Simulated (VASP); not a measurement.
# Hf2Co (Fd-3m) in VASP: single point with PBEsol

Aim: the single point of Hf2Co with PBEsol.

Everything below comes from runs of VASP 6.6.1. Logs are shortened: lines on timing, memory, paths and dates and some standing lists are left out, and cuts for length are marked.

### 1 The cell of the first run

Symmetry: Fd-3m, No. 227, cubic system. Conventional cell: a = 7.299 Å, b = 7.299 Å, c = 7.299 Å, α = 90.00°, β = 90.00°, γ = 90.00°. Within 3.4 Å of Hf (site symmetry -3m) lie 6 Hf at 2.58 Å and 6 Co at 3.03 Å. Co (site symmetry -43m) has 12 Hf at 3.03 Å and 4 Co at 3.16 Å within 4.0 Å.

### 2 Single point, PBEsol, collinear spin, ferromagnetic start

The input, INCAR:

```
PREC = Accurate
ENCUT = 520
EDIFF = 1E-6
ISMEAR = 0
SIGMA = 0.1
LREAL = False
LASPH = True
NELM = 150
ALGO = Fast
ISIF = 2
LWAVE = False
LCHARG = False
ISPIN = 2
MAGMOM = 0 0 0 0 3 3
LORBIT = 11
LMAXMIX = 4
GGA = PS
NBANDS = 42
```

The input, KPOINTS:

```
Automatic mesh
0
Gamma
  4 4 4
```

The input, POSCAR:

```
Hf2Co
1.0
    0.0000000000      3.6493535104      3.6493535104
    3.6493535104      0.0000000000      3.6493535104
    3.6493535104      3.6493535104      0.0000000000
Hf Co
4 2
Direct
    0.1250000000      0.1250000000      0.1250000000
    0.6250000000      0.1250000000      0.1250000000
    0.1250000000      0.1250000000      0.6250000000
    0.1250000000      0.6250000000      0.1250000000
    0.5000000000      0.5000000000      0.5000000000
    0.7500000000      0.7500000000      0.7500000000
```

Potentials or basis: VASP PAW PBE potentials, release 64 (Hf_pv, Co).

On the command line:

```
$ cat potpaw_PBE.64/Hf_pv/POTCAR potpaw_PBE.64/Co/POTCAR > POTCAR
$ mpirun -np 1 vasp_std > vasp.out
```

OUTCAR:

```text
PREC = Accurate
   ENCUT = 520
   EDIFF = 1E-6
   ISMEAR = 0
   LREAL = False
   LASPH = True
   NELM = 150
   ISIF = 2
   ISPIN = 2
   LORBIT = 11
   GGA = PS

 ion  position               nearest neighbor table
   1  0.125  0.125  0.125-   2 2.58   3 2.58   4 2.58   3 2.58   4 2.58   2 2.58   6 3.03   5 3.03
                             6 3.03   5 3.03   6 3.03   5 3.03
   2  0.625  0.125  0.125-   1 2.58   3 2.58   4 2.58   1 2.58   3 2.58   4 2.58   6 3.03   5 3.03
                             5 3.03   6 3.03   5 3.03   6 3.03
   3  0.125  0.125  0.625-   1 2.58   1 2.58   2 2.58   4 2.58   4 2.58   2 2.58   6 3.03   5 3.03
                             6 3.03   5 3.03   6 3.03   5 3.03
   4  0.125  0.625  0.125-   1 2.58   3 2.58   1 2.58   2 2.58   3 2.58   2 2.58   6 3.03   5 3.03
                             6 3.03   5 3.03   6 3.03   5 3.03
   5  0.500  0.500  0.500-   2 3.03   4 3.03   1 3.03   2 3.03   1 3.03   2 3.03   4 3.03   1 3.03
                             3 3.03   4 3.03   3 3.03   3 3.03
   6  0.750  0.750  0.750-   2 3.03   4 3.03   3 3.03   1 3.03   2 3.03   4 3.03   1 3.03   2 3.03
                             1 3.03   4 3.03   3 3.03   3 3.03

  LATTYP: Found a face centered cubic cell.
 ALAT       =     7.2987070208

  Lattice vectors:

 A1 = (   0.0000000000,   3.6493535104,   3.6493535104)
 A2 = (   3.6493535104,   0.0000000000,   3.6493535104)
 A3 = (   3.6493535104,   3.6493535104,   0.0000000000)

Analysis of symmetry for initial positions (statically):
=====================================================================
 Subroutine PRICEL returns:
 Original cell was already a primitive cell.

 Routine SETGRP: Setting up the symmetry group for a
 face centered cubic supercell.

 Subroutine GETGRP returns: Found 48 space group operations
 (whereof 24 operations were pure point group operations)
 out of a pool of 48 trial point group operations.

The static configuration has the point symmetry T_d .
 The point group associated with its full space group is O_h .

Analysis of symmetry for dynamics (positions and initial velocities):
=====================================================================
 Subroutine PRICEL returns:
 Original cell was already a primitive cell.

 Routine SETGRP: Setting up the symmetry group for a
 face centered cubic supercell.

 Subroutine GETGRP returns: Found 48 space group operations
 (whereof 24 operations were pure point group operations)
 out of a pool of 48 trial point group operations.

The dynamic configuration has the point symmetry T_d .
 The point group associated with its full space group is O_h .

Analysis of structural, dynamic, and magnetic symmetry:
=====================================================================
 Subroutine PRICEL returns:
 Original cell was already a primitive cell.

 Routine SETGRP: Setting up the symmetry group for a
 face centered cubic supercell.

 Subroutine GETGRP returns: Found 48 space group operations
 (whereof 24 operations were pure point group operations)
 out of a pool of 48 trial point group operations.

The overall configuration has the point symmetry T_d .
 The point group associated with its full space group is O_h .

 Subroutine INISYM returns: Found 48 space group operations
 (whereof 24 operations are pure point group operations),
 and found     1 'primitive' translations

----------------------------------------------------------------------------------------

                                     Primitive cell

  volume of cell :      97.2026

  direct lattice vectors                    reciprocal lattice vectors
     0.000000000  3.649353510  3.649353510    -0.137010569  0.137010569  0.137010569
     3.649353510  0.000000000  3.649353510     0.137010569 -0.137010569  0.137010569
     3.649353510  3.649353510  0.000000000     0.137010569  0.137010569 -0.137010569

  length of vectors
     5.160965228  5.160965228  5.160965228     0.237309266  0.237309266  0.237309266

  position of ions in fractional coordinates (direct lattice)
     0.125000000  0.125000000  0.125000000
     0.625000000  0.125000000  0.125000000
     0.125000000  0.125000000  0.625000000
     0.125000000  0.625000000  0.125000000
     0.500000000  0.500000000  0.500000000
     0.750000000  0.750000000  0.750000000

  ion indices of the primitive-cell ions
[... 45 lines left out ...]
   number of dos      NEDOS =    301   number of ions     NIONS =      6
   total plane-waves  NPLWV =  64000
   dimension x,y,z NGX =    40 NGY =   40 NGZ =   40
   dimension x,y,z NGXF=    80 NGYF=   80 NGZF=   80
   ions per type =               4   2
   NGX,Y,Z   is equivalent  to a cutoff of  12.88, 12.88, 12.88 a.u.
   NGXF,Y,Z  is equivalent  to a cutoff of  25.77, 25.77, 25.77 a.u.
 SYSTEM =  unknown system
   PREC   = accura    normal or accurate (medium, high low for compatibility)
   ISTART =      0    job   : 0-new  1-cont  2-samecut
   ICHARG =      2    charge: 1-file 2-atom 10-const
   ISPIN  =      2    spin polarized calculation?
   LNONCOLLINEAR =      F non collinear calculations
   LSORBIT =      F    spin-orbit coupling
   LASPH  =      T    aspherical Exc in radial PAW
   ENCUT  =  520.0 eV  38.22 Ry    6.18 a.u.   9.60  9.60  9.60*2*pi/ulx,y,z
   NELM   =    150;   NELMIN=  2; NELMDL= -5     # of ELM steps
   EDIFF  = 0.1E-05   stopping-criterion for ELM
   LREAL  =      F    real-space projection
   EDIFFG = 0.1E-04   stopping-criterion for IOM
   NSW    =      0    number of steps for IOM
   IBRION =     -1    ionic relax: 0-MD 1-quasi-New 2-CG
   NFREE  =      0    steps in history (QN), initial steepest desc. (CG)
   ISIF   =      2    stress and relaxation
   ISYM   =      2    0-nonsym 1-usesym 2-fastsym
   POTIM  = 0.5000    time-step for ionic-motion
   TEBEG  =    0.0;   TEEND  =   0.0 temperature during run
   PSTRESS=    0.0 pullay stress
   NELECT =      58.0000    total number of electrons
   NUPDOWN=      -1.0000    fix difference up-down
   EMIN   =  10.00;   EMAX   =-10.00  energy-range for DOS
   EFERMI =   0.00;   METHOD = LEGACY
   ISMEAR =     0;   SIGMA  =   0.10  broadening in eV -4-tet -1-fermi 0-gaus
   EFERMI_NEDOS =   21; number of points for ismear=-14 and -15
   IALGO  =     68    algorithm
   IMIX   =      4    mixing-type and parameters
     AMIX     =   0.40;   BMIX     =  1.00
     AMIX_MAG =   1.60;   BMIX_MAG =  1.00
  volume/ion in A,a.u.               =      16.20       109.33
  Fermi-wavevector in a.u.,A,eV,Ry     =   1.378240  2.604496 25.844891  1.899546
  Thomas-Fermi vector in A             =   2.503320
   LORBIT       =     11    0 simple, 1 ext, 2 COOP (PROOUT), +10 PAW based schemes
   GGA     = PS    functional components
   LHFCALC =     F    Hartree Fock is set to
   AEXX    =    0.0000 exact exchange contribution
   IVDW    =     0    specifies the selected vdW correction
   LEPSILON=     F    determine dielectric tensor
   LRPA    =     F    only Hartree local field effects (RPA)
 spin polarized calculation
 RMM-DIIS sequential band-by-band and
 Gauss-broadening in eV      SIGMA  =   0.10
  energy-cutoff  :      520.00
  volume of cell :       97.20
 maximum number of plane-waves:      2685
 NGX is ok and might be reduce to    40
   NGX = 19   NGY = 19   NGZ = 19

 number of electron      57.9999996 magnetization       0.0203182

 number of electron      57.9999996 magnetization      -0.0039310

 Free energy of the ion-electron system (eV)
  ---------------------------------------------------
  ext. energy  EPLUGINS =         0.00000000
  ---------------------------------------------------
  free energy    TOTEN  =       -51.20190284 eV

  energy without entropy =      -51.15668946  energy(sigma->0) =      -51.17929615

 E-fermi :   5.8953     XC(G=0): -12.4178

 val. band max:        5.8778958503   @ k =   0.0000   0.0000   0.0000
 cond. band min:       5.9124411544   @ k =   0.2500   0.2500   0.0000
 fundamental gap:      0.0345453041
 Fermi energy:         5.8953326404

 spin component 1

 k-point     1 :       0.0000    0.0000    0.0000
  band No.  band energies     occupation
      1     -26.4677      1.00000
      2     -24.6540      1.00000
      3     -24.6540      1.00000
      4     -24.6540      1.00000
      5     -24.0527      1.00000
      6     -24.0527      1.00000
[... 341 lines left out ...]
     40       9.7003      0.00000
     41      11.1967      0.00000
 Fermi energy:         5.8953326404

 spin component 2

 k-point     1 :       0.0000    0.0000    0.0000
  band No.  band energies     occupation
      1     -26.4677      1.00000
      2     -24.6540      1.00000
      3     -24.6540      1.00000
      4     -24.6540      1.00000
      5     -24.0527      1.00000
      6     -24.0527      1.00000
[... 341 lines left out ...]
     40       9.7002      0.00000
     41      11.1965      0.00000
 [bands above 41 left out]

------------------------ aborting loop because EDIFF is reached ----------------------------------------

  FORCE on cell =-STRESS in cart. coord.  units (eV):
  Direction    XX          YY          ZZ          XY          YZ          ZX
  --------------------------------------------------------------------------------------
  -------------------------------------------------------------------------------------
  Total       10.7841487     10.7841487     10.7841487     -0.0000000     -0.0000000      0.0000000
  in kB      177.7537000    177.7537000    177.7537000     -0.0000000     -0.0000000      0.0000000
  external PRESSURE =     177.7537000 kB  Pullay stress =       0.0000000 kB

 VOLUME and BASIS-vectors are now :
 -----------------------------------------------------------------------------
  energy-cutoff  :      520.00
  volume of cell :       97.20
      direct lattice vectors                 reciprocal lattice vectors
     0.000000000  3.649353510  3.649353510    -0.137010569  0.137010569  0.137010569
     3.649353510  0.000000000  3.649353510     0.137010569 -0.137010569  0.137010569
     3.649353510  3.649353510  0.000000000     0.137010569  0.137010569 -0.137010569

 POSITION                                       TOTAL-FORCE (eV/Angst)
 -----------------------------------------------------------------------------------
      0.91234      0.91234      0.91234         0.000000      0.000000      0.000000
      0.91234      2.73702      2.73702         0.000000      0.000000      0.000000
      2.73702      2.73702      0.91234         0.000000      0.000000      0.000000
      2.73702      0.91234      2.73702         0.000000      0.000000      0.000000
      3.64935      3.64935      3.64935        -0.000000     -0.000000     -0.000000
      5.47403      5.47403      5.47403         0.000000      0.000000      0.000000
 -----------------------------------------------------------------------------------
    total drift:                               -0.000000     -0.000000      0.000000

  FREE ENERGIE OF THE ION-ELECTRON SYSTEM (eV)
  ---------------------------------------------------
  free  energy   TOTEN  =       -51.2019028383 eV

  energy  without entropy=      -51.1566894579  energy(sigma->0) =      -51.17929615

 total charge

# of ion       s       p       d       tot
------------------------------------------
    1        0.474   6.442   2.180   9.096
    2        0.474   6.442   2.180   9.096
    3        0.474   6.442   2.180   9.096
    4        0.474   6.442   2.180   9.096
    5        0.397   0.357   7.204   7.957
    6        0.397   0.357   7.204   7.957
--------------------------------------------------
tot          2.688  26.480  23.127  52.296

 magnetization (x)

# of ion       s       p       d       tot
------------------------------------------
    1       -0.000   0.000  -0.000  -0.000
    2       -0.000   0.000  -0.000  -0.000
    3       -0.000   0.000  -0.000  -0.000
    4       -0.000   0.000  -0.000  -0.000
    5       -0.000   0.000  -0.003  -0.003
    6       -0.000   0.000  -0.003  -0.003
--------------------------------------------------
tot         -0.000   0.000  -0.006  -0.006
```

Wall time 12 min (1 thread of AMD EPYC 7R43 (Zen 3), shared host); peak memory 0.27 GiB.

What came out:

```
Free energy                                           : -51.2019 eV
Pressure                                              : 17.8 GPa
Band gap on the k mesh                                : zero (filled and empty bands overlap)
Net moment                                            : 0.00 μB per cell
Valence electrons inside the program's atomic spheres : Hf 9.10; Co 7.96
```

Levels at points of the mesh, in eV from the Fermi level:
Spin up:
```tsv
k point	band 26	band 27	band 28	band 29	band 30	band 31	band 32	band 33
(0.00, 0.00, 0.00)	-0.71	-0.71	-0.02	-0.02	-0.02	0.14	0.14	3.40
(0.50, 0.00, 0.00)	-0.48	-0.34	-0.28	-0.02	-0.02	1.17	1.17	1.75
(0.50, 0.50, 0.00)	-0.68	-0.28	-0.28	0.76	0.76	0.84	0.84	1.61
```
Spin down:
| k point | band 27 | band 28 | band 29 | band 30 | band 31 | band 32 |
| --- | --- | --- | --- | --- | --- | --- |
| (0.00, 0.00, 0.00) | -0.71 | -0.02 | -0.02 | -0.02 | 0.14 | 0.14 |
| (0.50, 0.00, 0.00) | -0.34 | -0.28 | -0.02 | -0.02 | 1.17 | 1.17 |
| (0.50, 0.50, 0.00) | -0.29 | -0.29 | 0.76 | 0.76 | 0.84 | 0.84 |

Caveat: the k points lie up to 0.37 Å⁻¹ apart, too coarse for converged energies and pressures of a metal; the moments typed at the start vanished in this run; the PAW data sets were made with another functional, which shifts forces and pressure a little; spin-orbit coupling is left out, which moves the levels of the heavy elements.

The gap in the log of VASP goes by the Fermi energy; the results here count the filled bands.